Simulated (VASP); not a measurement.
# PIr2 (Fm-3m) in VASP: a series of runs

The runs below take PIr2 through single point, with r2SCAN.

All numbers are computed with VASP 6.6.1; they aren't measurements. Logs are shortened: lines on timing, memory, paths and dates and some standing lists are left out, and cuts for length are marked.

## (1) The cell of the first run

It takes space group Fm-3m (No. 225, cubic). Conventional cell: a = 5.535 Å, b = 5.535 Å, c = 5.535 Å, α = 90.00°, β = 90.00°, γ = 90.00°. Within 3.2 Å of Ir (site symmetry -43m) lie 4 P at 2.40 Å and 6 Ir at 2.77 Å. P (site symmetry m-3m) has 8 Ir at 2.40 Å within 3.2 Å.

## (2) Single point, r2SCAN, collinear spin

The input, POSCAR:

```
PIr2
1.0
    0.0000000000      2.7675000000      2.7675000000
    2.7675000000      0.0000000000      2.7675000000
    2.7675000000      2.7675000000      0.0000000000
Ir P
2 1
Direct
    0.2500000000      0.2500000000      0.2500000000
    0.7500000000      0.7500000000      0.7500000000
    0.0000000000      0.0000000000      0.0000000000
```

The input, INCAR.step1:

```
SYSTEM = PIr2
PREC     = Accurate       ! precision mode
ENCUT    = 520            ! plane-wave cutoff, eV
ISMEAR   = -1             ! smearing method
SIGMA    = 0.03           ! smearing width, eV
LREAL    = .False.        ! projectors in reciprocal space
LASPH    = .True.         ! aspherical terms in the spheres
NELM     = 150            ! most SCF steps
ISPIN    = 2              ! spin polarisation
MAGMOM   = 1 1 0          ! initial moments
LMAXMIX  = 4              ! l up to which the mixer works
NBANDS   = 22             ! bands
GGA      = PE             ! functional
ALGO     = Normal         ! electronic algorithm
EDIFF    = 1E-4           ! SCF threshold, eV
LWAVE    = .True.         ! write WAVECAR
LCHARG   = .False.        ! write CHGCAR
```

The input, INCAR.step2:

```
SYSTEM = PIr2
PREC     = Accurate       ! precision mode
ENCUT    = 520            ! plane-wave cutoff, eV
EDIFF    = 1E-6           ! SCF threshold, eV
ISMEAR   = -1             ! smearing method
SIGMA    = 0.03           ! smearing width, eV
LREAL    = .False.        ! projectors in reciprocal space
LASPH    = .True.         ! aspherical terms in the spheres
NELM     = 150            ! most SCF steps
ALGO     = Normal         ! electronic algorithm
ISIF     = 2              ! what is computed and relaxed
LWAVE    = .False.        ! write WAVECAR
LCHARG   = .True.         ! write CHGCAR
ISPIN    = 2              ! spin polarisation
MAGMOM   = 1 1 0          ! initial moments
LORBIT   = 11             ! projections on sites
LMAXMIX  = 4              ! l up to which the mixer works
METAGGA  = R2SCAN         ! meta-GGA
LMIXTAU  = .True.       
LELF     = .True.         ! ELF
LVHAR    = .True.       
NBANDS   = 22             ! bands
ISTART   = 1
```

The input, KPOINTS:

```
regular mesh
0
Gamma
  7 7 7
  0 0 0
```

Potentials or basis: VASP PAW PBE potentials, release 64 (Ir, P).

Run with:

```bash
cat potpaw_PBE.64/Ir/POTCAR potpaw_PBE.64/P/POTCAR > POTCAR
cp INCAR.step1 INCAR
mpirun -np 1 vasp_std > vasp.out
cp INCAR.step2 INCAR
mpirun -np 1 vasp_std > vasp.out
```

OUTCAR:

```text
SYSTEM = PIr2
   PREC = Accurate
   ENCUT = 520
   EDIFF = 1E-6
   ISMEAR = -1
   LREAL = .False.
   LASPH = .True.
   NELM = 150
   ISIF = 2
   ISPIN = 2
   LORBIT = 11
   METAGGA = R2SCAN
   ISTART = 1

 ion  position               nearest neighbor table
   1  0.250  0.250  0.250-   3 2.40   3 2.40   3 2.40   3 2.40   2 2.77   2 2.77   2 2.77   2 2.77
                             2 2.77   2 2.77
   2  0.750  0.750  0.750-   3 2.40   3 2.40   3 2.40   3 2.40   1 2.77   1 2.77   1 2.77   1 2.77
                             1 2.77   1 2.77
   3  0.000  0.000  0.000-   2 2.40   2 2.40   2 2.40   1 2.40   2 2.40   1 2.40   1 2.40   1 2.40

  LATTYP: Found a face centered cubic cell.
 ALAT       =     5.5350000000

  Lattice vectors:

 A1 = (   0.0000000000,   2.7675000000,   2.7675000000)
 A2 = (   2.7675000000,   0.0000000000,   2.7675000000)
 A3 = (   2.7675000000,   2.7675000000,   0.0000000000)

Analysis of symmetry for initial positions (statically):
=====================================================================
 Subroutine PRICEL returns:
 Original cell was already a primitive cell.

 Routine SETGRP: Setting up the symmetry group for a
 face centered cubic supercell.

 Subroutine GETGRP returns: Found 48 space group operations
 (whereof 48 operations were pure point group operations)
 out of a pool of 48 trial point group operations.

The static configuration has the point symmetry O_h .

Analysis of symmetry for dynamics (positions and initial velocities):
=====================================================================
 Subroutine PRICEL returns:
 Original cell was already a primitive cell.

 Routine SETGRP: Setting up the symmetry group for a
 face centered cubic supercell.

 Subroutine GETGRP returns: Found 48 space group operations
 (whereof 48 operations were pure point group operations)
 out of a pool of 48 trial point group operations.

The dynamic configuration has the point symmetry O_h .

Analysis of structural, dynamic, and magnetic symmetry:
=====================================================================
 Subroutine PRICEL returns:
 Original cell was already a primitive cell.

 Routine SETGRP: Setting up the symmetry group for a
 face centered cubic supercell.

 Subroutine GETGRP returns: Found 48 space group operations
 (whereof 48 operations were pure point group operations)
 out of a pool of 48 trial point group operations.

The overall configuration has the point symmetry O_h .

 Subroutine INISYM returns: Found 48 space group operations
 (whereof 48 operations are pure point group operations),
 and found     1 'primitive' translations

----------------------------------------------------------------------------------------

                                     Primitive cell

  volume of cell :      42.3929

  direct lattice vectors                    reciprocal lattice vectors
     0.000000000  2.767500000  2.767500000    -0.180668473  0.180668473  0.180668473
     2.767500000  0.000000000  2.767500000     0.180668473 -0.180668473  0.180668473
     2.767500000  2.767500000  0.000000000     0.180668473  0.180668473 -0.180668473

  length of vectors
     3.913836034  3.913836034  3.913836034     0.312926975  0.312926975  0.312926975

  position of ions in fractional coordinates (direct lattice)
     0.250000000  0.250000000  0.250000000
     0.750000000  0.750000000  0.750000000
     0.000000000  0.000000000  0.000000000

  ion indices of the primitive-cell ions
   primitive index   ion index
                 1           1
                 2           2
                 3           3

----------------------------------------------------------------------------------------

 KPOINTS: regular mesh

Automatic generation of k-mesh.
 Grid dimensions read from file:
 generate k-points for:    7    7    7

 Generating k-lattice:

  Cartesian coordinates                     Fractional coordinates (reciprocal lattice)
    -0.025809782  0.025809782  0.025809782     0.142857143  0.000000000  0.000000000
     0.025809782 -0.025809782  0.025809782     0.000000000  0.142857143  0.000000000
     0.025809782  0.025809782 -0.025809782     0.000000000  0.000000000  0.142857143

  Length of vectors
     0.044703854  0.044703854  0.044703854

  Shift w.r.t. Gamma in fractional coordinates (k-lattice)
     0.000000000  0.000000000  0.000000000

 Subroutine IBZKPT returns following result:
 ===========================================

 Found     20 irreducible k-points:

 Following reciprocal coordinates:
            Coordinates               Weight
  0.000000  0.000000  0.000000      1.000000
  0.142857  0.000000  0.000000      8.000000
  0.285714  0.000000  0.000000      8.000000
  0.428571  0.000000  0.000000      8.000000
  0.142857  0.142857  0.000000      6.000000
  0.285714  0.142857  0.000000     24.000000
[... 12 lines left out ...]
 -0.428571  0.428571  0.142857     24.000000
 -0.285714  0.428571  0.142857     24.000000
   k-points           NKPTS =     20   k-points in BZ     NKDIM =     20   number of bands    NBANDS=     22
   number of dos      NEDOS =    301   number of ions     NIONS =      3
   total plane-waves  NPLWV =  27000
   dimension x,y,z NGX =    30 NGY =   30 NGZ =   30
   dimension x,y,z NGXF=    60 NGYF=   60 NGZF=   60
   ions per type =               2   1
   NGX,Y,Z   is equivalent  to a cutoff of  12.74, 12.74, 12.74 a.u.
   NGXF,Y,Z  is equivalent  to a cutoff of  25.49, 25.49, 25.49 a.u.
 SYSTEM =  PIr2
   PREC   = accura    normal or accurate (medium, high low for compatibility)
   ISTART =      1    job   : 0-new  1-cont  2-samecut
   ICHARG =      0    charge: 1-file 2-atom 10-const
   ISPIN  =      2    spin polarized calculation?
   LNONCOLLINEAR =      F non collinear calculations
   LSORBIT =      F    spin-orbit coupling
   LASPH  =      T    aspherical Exc in radial PAW
   ENCUT  =  520.0 eV  38.22 Ry    6.18 a.u.   7.28  7.28  7.28*2*pi/ulx,y,z
   NELM   =    150;   NELMIN=  2; NELMDL=  0     # of ELM steps
   EDIFF  = 0.1E-05   stopping-criterion for ELM
   LREAL  =      F    real-space projection
   EDIFFG = 0.1E-04   stopping-criterion for IOM
   NSW    =      0    number of steps for IOM
   IBRION =     -1    ionic relax: 0-MD 1-quasi-New 2-CG
   NFREE  =      0    steps in history (QN), initial steepest desc. (CG)
   ISIF   =      2    stress and relaxation
   ISYM   =      2    0-nonsym 1-usesym 2-fastsym
   POTIM  = 0.5000    time-step for ionic-motion
   TEBEG  =    0.0;   TEEND  =   0.0 temperature during run
   PSTRESS=    0.0 pullay stress
   NELECT =      23.0000    total number of electrons
   NUPDOWN=      -1.0000    fix difference up-down
   EMIN   =  10.00;   EMAX   =-10.00  energy-range for DOS
   EFERMI =   0.00;   METHOD = LEGACY
   ISMEAR =    -1;   SIGMA  =   0.03  broadening in eV -4-tet -1-fermi 0-gaus
   EFERMI_NEDOS =   21; number of points for ismear=-14 and -15
   IALGO  =     38    algorithm
   IMIX   =      4    mixing-type and parameters
     AMIX     =   0.40;   BMIX     =  1.00
     AMIX_MAG =   1.60;   BMIX_MAG =  1.00
  volume/ion in A,a.u.               =      14.13        95.36
  Fermi-wavevector in a.u.,A,eV,Ry     =   1.335221  2.523202 24.256672  1.782815
  Thomas-Fermi vector in A             =   2.463942
   LORBIT       =     11    0 simple, 1 ext, 2 COOP (PROOUT), +10 PAW based schemes
   METAGGA = R2SCAN    functional components
   LHFCALC =     F    Hartree Fock is set to
   AEXX    =    0.0000 exact exchange contribution
   IVDW    =     0    specifies the selected vdW correction
   LEPSILON=     F    determine dielectric tensor
   LRPA    =     F    only Hartree local field effects (RPA)
 spin polarized calculation
  energy-cutoff  :      520.00
  volume of cell :       42.39
 maximum number of plane-waves:      1155
 NGX is ok and might be reduce to    30
   NGX = 15   NGY = 15   NGZ = 15

 number of electron      23.0000001 magnetization      -0.0000081

 number of electron      23.0000001 magnetization       0.0000036

 Free energy of the ion-electron system (eV)
  ---------------------------------------------------
  ext. energy  EPLUGINS =         0.00000000
  ---------------------------------------------------
  free energy    TOTEN  =      -115.12945204 eV

  energy without entropy =     -115.12430628  energy(sigma->0) =     -115.12687916

 E-fermi :   9.6378     XC(G=0): -14.0329

 val. band max:        9.6350533621   @ k =   0.4286   0.4286   0.0000
 cond. band min:       9.6395853853   @ k =   0.1429   0.1429   0.0000
 fundamental gap:      0.0045320232
 Fermi energy:         9.6378366235

 spin component 1

 k-point     1 :       0.0000    0.0000    0.0000
  band No.  band energies     occupation
      1      -5.3625      1.00000
      2       1.8011      1.00000
      3       1.8011      1.00000
      4       1.8011      1.00000
      5       3.6484      1.00000
      6       3.6484      1.00000
[... 473 lines left out ...]
      5       5.0780      1.00000
      6       5.3124      1.00000
[... 14 lines left out ...]
     21      23.7557      0.00000
     22      24.7447      0.00000
 Fermi energy:         9.6378366235

 spin component 2

 k-point     1 :       0.0000    0.0000    0.0000
  band No.  band energies     occupation
      1      -5.3625      1.00000
      2       1.8011      1.00000
      3       1.8011      1.00000
      4       1.8011      1.00000
      5       3.6484      1.00000
      6       3.6484      1.00000
[... 474 lines left out ...]
      6       5.3124      1.00000
[... 14 lines left out ...]
     21      23.7557      0.00000
     22      24.7447      0.00000

------------------------ aborting loop because EDIFF is reached ----------------------------------------

  FORCE on cell =-STRESS in cart. coord.  units (eV):
  Direction    XX          YY          ZZ          XY          YZ          ZX
  --------------------------------------------------------------------------------------
  -------------------------------------------------------------------------------------
  Total        0.9549546      0.9549546      0.9549546     -0.0000000     -0.0000000     -0.0000000
  in kB       36.0911251     36.0911251     36.0911251     -0.0000000     -0.0000000     -0.0000000
  external PRESSURE =      36.0911251 kB  Pullay stress =       0.0000000 kB

 VOLUME and BASIS-vectors are now :
 -----------------------------------------------------------------------------
  energy-cutoff  :      520.00
  volume of cell :       42.39
      direct lattice vectors                 reciprocal lattice vectors
     0.000000000  2.767500000  2.767500000    -0.180668473  0.180668473  0.180668473
     2.767500000  0.000000000  2.767500000     0.180668473 -0.180668473  0.180668473
     2.767500000  2.767500000  0.000000000     0.180668473  0.180668473 -0.180668473

 POSITION                                       TOTAL-FORCE (eV/Angst)
 -----------------------------------------------------------------------------------
      1.38375      1.38375      1.38375        -0.000000     -0.000000     -0.000000
      4.15125      4.15125      4.15125         0.000000     -0.000000      0.000000
      0.00000      0.00000      0.00000         0.000000      0.000000     -0.000000
 -----------------------------------------------------------------------------------
    total drift:                               -0.000000      0.000000      0.000000

  FREE ENERGIE OF THE ION-ELECTRON SYSTEM (eV)
  ---------------------------------------------------
  free  energy   TOTEN  =      -115.1294520423 eV

  energy  without entropy=     -115.1243062770  energy(sigma->0) =     -115.12687916

 total charge

# of ion       s       p       d       tot
------------------------------------------
    1        0.637   0.716   7.270   8.622
    2        0.637   0.716   7.270   8.622
    3        0.942   1.403   0.000   2.345
--------------------------------------------------
tot          2.215   2.834  14.540  19.589

 magnetization (x)

# of ion       s       p       d       tot
------------------------------------------
    1       -0.000  -0.000  -0.000  -0.000
    2       -0.000  -0.000  -0.000  -0.000
    3       -0.000   0.000   0.000   0.000
--------------------------------------------------
tot         -0.000   0.000  -0.000  -0.000
```

Wall time 3.1 min (1 thread of Intel Xeon Platinum 8488C (Sapphire Rapids), shared host); peak memory 0.21 GiB.

Results:

| Property | Result |
| --- | --- |
| Free energy | -115.1295 eV |
| Pressure | 3.6 GPa |
| Net moment | 0.00 μB per cell |
| Valence electrons inside the program's atomic spheres | Ir 8.62; P 2.35 |

Levels at points of the mesh, in eV from the Fermi level:
Spin up:
| k point | band 9 | band 10 | band 11 | band 12 | band 13 | band 14 | band 15 | band 16 |
| --- | --- | --- | --- | --- | --- | --- | --- | --- |
| (0.00, 0.00, 0.00) | -0.48 | 1.03 | 1.91 | 1.91 | 4.85 | 4.85 | 4.85 | 5.40 |
Spin down:
```tsv
k point	band 8	band 9	band 10	band 11	band 12	band 13	band 14	band 15	band 16	band 17
(0.00, 0.00, 0.00)	-0.48	-0.48	1.03	1.91	1.91	4.85	4.85	4.85	5.40	5.40
```

Caveat: the cell stands under pressure; the PAW data sets were made with another functional, which shifts forces and pressure a little; spin-orbit coupling is left out, which moves the levels of the heavy elements.

## (3) Single point, r2SCAN, collinear spin

POSCAR is that of step 2.

The input, INCAR.step1:

```
PREC = Accurate
ENCUT = 520
ISMEAR = -1
SIGMA = 0.03
LREAL = False
LASPH = True
NELM = 150
ISPIN = 2
MAGMOM = 1 -1 0
LMAXMIX = 4
NBANDS = 22
GGA = PE
ALGO = Normal
EDIFF = 1E-4
LWAVE = True
LCHARG = False
```

The input, INCAR.step2:

```
PREC = Accurate
ENCUT = 520
EDIFF = 1E-6
ISMEAR = -1
SIGMA = 0.03
LREAL = False
LASPH = True
NELM = 150
ALGO = Normal
ISIF = 2
LWAVE = False
LCHARG = False
ISPIN = 2
MAGMOM = 1 -1 0
LORBIT = 11
LMAXMIX = 4
METAGGA = R2SCAN
LMIXTAU = True
NBANDS = 22
ISTART = 1
```

The input, KPOINTS:

```
Automatic mesh
0
Gamma
  7 7 7
```

Potentials or basis: VASP PAW PBE potentials, release 64 (Ir, P).

Run with:

```bash
cat potpaw_PBE.64/Ir/POTCAR potpaw_PBE.64/P/POTCAR > POTCAR
cp INCAR.step1 INCAR
mpirun -np 1 vasp_std > vasp.out
cp INCAR.step2 INCAR
mpirun -np 1 vasp_std > vasp.out
```

OUTCAR:

```text
PREC = Accurate
   ENCUT = 520
   EDIFF = 1E-6
   ISMEAR = -1
   LREAL = False
   LASPH = True
   NELM = 150
   ISIF = 2
   ISPIN = 2
   LORBIT = 11
   METAGGA = R2SCAN
   ISTART = 1

 ion  position               nearest neighbor table
   1  0.250  0.250  0.250-   3 2.40   3 2.40   3 2.40   3 2.40   2 2.77   2 2.77   2 2.77   2 2.77
                             2 2.77   2 2.77
   2  0.750  0.750  0.750-   3 2.40   3 2.40   3 2.40   3 2.40   1 2.77   1 2.77   1 2.77   1 2.77
                             1 2.77   1 2.77
   3  0.000  0.000  0.000-   2 2.40   2 2.40   2 2.40   1 2.40   2 2.40   1 2.40   1 2.40   1 2.40

  LATTYP: Found a face centered cubic cell.
 ALAT       =     5.5350000000

[... 1217 lines left out ...]
  energy-cutoff  :      520.00
  volume of cell :       42.39
      direct lattice vectors                 reciprocal lattice vectors
     0.000000000  2.767500000  2.767500000    -0.180668473  0.180668473  0.180668473
     2.767500000  0.000000000  2.767500000     0.180668473 -0.180668473  0.180668473
     2.767500000  2.767500000  0.000000000     0.180668473  0.180668473 -0.180668473

 POSITION                                       TOTAL-FORCE (eV/Angst)
 -----------------------------------------------------------------------------------
      1.38375      1.38375      1.38375         0.000000     -0.000000      0.000000
      4.15125      4.15125      4.15125        -0.000000      0.000000      0.000000
      0.00000      0.00000      0.00000        -0.000000     -0.000000     -0.000000
 -----------------------------------------------------------------------------------
    total drift:                               -0.000000      0.000000      0.000000

  FREE ENERGIE OF THE ION-ELECTRON SYSTEM (eV)
  ---------------------------------------------------
  free  energy   TOTEN  =      -115.1294514493 eV

  energy  without entropy=     -115.1243062294  energy(sigma->0) =     -115.12687884

 total charge

# of ion       s       p       d       tot
------------------------------------------
    1        0.637   0.716   7.270   8.622
    2        0.637   0.716   7.270   8.622
    3        0.942   1.403   0.000   2.345
--------------------------------------------------
tot          2.215   2.834  14.540  19.589

 magnetization (x)

# of ion       s       p       d       tot
------------------------------------------
    1       -0.000  -0.000   0.000  -0.000
    2        0.000   0.000  -0.000   0.000
    3        0.000   0.000   0.000   0.000
--------------------------------------------------
tot          0.000   0.000   0.000   0.000
```

Run time: 2.4 min. Hardware: 1 thread of Intel Xeon Platinum 8488C (Sapphire Rapids), shared host; peak memory 0.21 GiB.

Results:

```yaml
Free_energy: -115.1295 eV
Pressure: 3.6 GPa
Net_moment: 0.00 μB per cell
Valence_electrons_inside_the_program's_atomic_spheres: Ir 8.62; P 2.35
```

Caveat: the cell stands under pressure; the PAW data sets were made with another functional, which shifts forces and pressure a little; spin-orbit coupling is left out, which moves the levels of the heavy elements.

## (4) Single point, r2SCAN, collinear spin

POSCAR is that of step 3.

The input, INCAR.step1:

```
PREC = Accurate ; ENCUT = 520
ISMEAR = -1 ; SIGMA = 0.03
LREAL = F ; LASPH = T
NELM = 150 ; ISPIN = 2
MAGMOM = 1.5 1.5 0 ; LMAXMIX = 4
NBANDS = 22 ; GGA = PE
ALGO = Normal ; EDIFF = 1E-4
LWAVE = T ; LCHARG = F
```

The input, INCAR.step2:

```
PREC = Accurate ; ENCUT = 520
EDIFF = 1E-6 ; ISMEAR = -1
SIGMA = 0.03 ; LREAL = F
LASPH = T ; NELM = 150
ALGO = Normal ; ISIF = 2
LWAVE = F ; LCHARG = T
ISPIN = 2 ; MAGMOM = 1.5 1.5 0
LORBIT = 11 ; LMAXMIX = 4
METAGGA = R2SCAN ; LMIXTAU = T
LELF = T ; LVHAR = T
NBANDS = 22 ; ISTART = 1
```

KPOINTS is that of step 3.

Run with:

```bash
cat potpaw_PBE.64/Ir/POTCAR potpaw_PBE.64/P/POTCAR > POTCAR
cp INCAR.step1 INCAR
mpirun -np 1 vasp_std > vasp.out
cp INCAR.step2 INCAR
mpirun -np 1 vasp_std > vasp.out
```

It took 2.2 min on 1 thread of Intel Xeon Platinum 8488C (Sapphire Rapids), shared host; peak memory 0.21 GiB.

The run converged. Its results:

* Free energy: -115.1295 eV
* Pressure: 3.6 GPa
* Net moment: 0.00 μB per cell
* Valence electrons inside the program's atomic spheres: Ir 8.62; P 2.35

Levels at points of the mesh, in eV from the Fermi level:
Spin up:
```tsv
k point	band 8	band 9	band 10	band 11	band 12	band 13	band 14	band 15	band 16	band 17
(0.00, 0.00, 0.00)	-0.48	-0.48	1.03	1.91	1.91	4.85	4.85	4.85	5.40	5.40
```
Spin down:
| k point | band 9 | band 10 | band 11 | band 12 | band 13 | band 14 | band 15 | band 16 |
| --- | --- | --- | --- | --- | --- | --- | --- | --- |
| (0.00, 0.00, 0.00) | -0.48 | 1.03 | 1.91 | 1.91 | 4.85 | 4.85 | 4.85 | 5.40 |

Caveat: the cell stands under pressure; the PAW data sets were made with another functional, which shifts forces and pressure a little; spin-orbit coupling is left out, which moves the levels of the heavy elements.
